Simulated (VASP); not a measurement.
Wanted: the native input for a VASP 6.6.1 run.

| Quantity | Value |
| --- | --- |
| Task | relaxation of cell and atoms |
| Functional | LDA |
| Potentials or basis | VASP PAW LDA potentials, release 64 (Te, Bi_d, I) |
| Cutoff | 600 eV |
| k mesh | 9 × 9 × 1 |
| Occupations | gaussian, width 0.03 eV |
| Spin | no spin polarisation |
| Further INCAR settings | ALGO = Normal; EDIFF = 1e-06; IBRION = 2; EDIFFG = -0.01; NSW = 90; ISIF = 3 |

The structure of BiTeI lies in POSCAR:

```
BiTeI
1.0
    4.3956872600      0.0000000000      0.0000000000
   -2.1978436300      3.8067768400      0.0000000000
    0.0000000000      0.0000000000     21.7861982200
Te Bi I
1 1 1
Direct
    0.6666666700      0.3333333400      0.4131055800
    0.0000000000      0.0000000000      0.4908341500
    0.3333333300      0.6666666600      0.5868944200
```

These files were run (other wordings do the same):

INCAR

```
PREC = Accurate
ENCUT = 600
EDIFF = 1E-6
ISMEAR = 0
SIGMA = 0.03
LREAL = False
LASPH = True
NELM = 80
ALGO = Normal
ISIF = 3
LWAVE = False
LCHARG = False
GGA = CA
IBRION = 2
NSW = 90
EDIFFG = -0.01
LATTICE_CONSTRAINTS = .TRUE. .TRUE. .FALSE.
```

KPOINTS

```
Automatic mesh
0
Gamma
  9 9 1
```

Potentials or basis: VASP PAW LDA potentials, release 64 (Te, Bi_d, I).

Launch:

```bash
$ cat potpaw_LDA.64/Te/POTCAR potpaw_LDA.64/Bi_d/POTCAR potpaw_LDA.64/I/POTCAR > POTCAR
$ mpirun -np 1 vasp_std > vasp.out
```

Results of the run:

The relaxed volume is 115.35 Å³/atom. The relaxed cell is a = 4.283 Å, b = 4.283 Å, c = 21.786 Å, α = 90.00°, β = 90.00°, γ = 120.00° and the space group after relaxing (to 0.05 Å) is P3m1 (No. 156). The energy gained by relaxing is 17.4 meV/atom, the ionic steps are 5 and the largest force after relaxing is 0.006 eV/Å. The band gap on the k mesh is 1.52 eV, indirect (least direct gap 1.92 eV).

Caveat: spin-orbit coupling is left out, which as a rule narrows the gap of such compounds by several tenths of an eV.

Wall time 6 min on 1 thread of Intel(R) Xeon(R) Platinum 8488C (Sapphire Rapids) (shared host), peak memory 0.5 GiB.
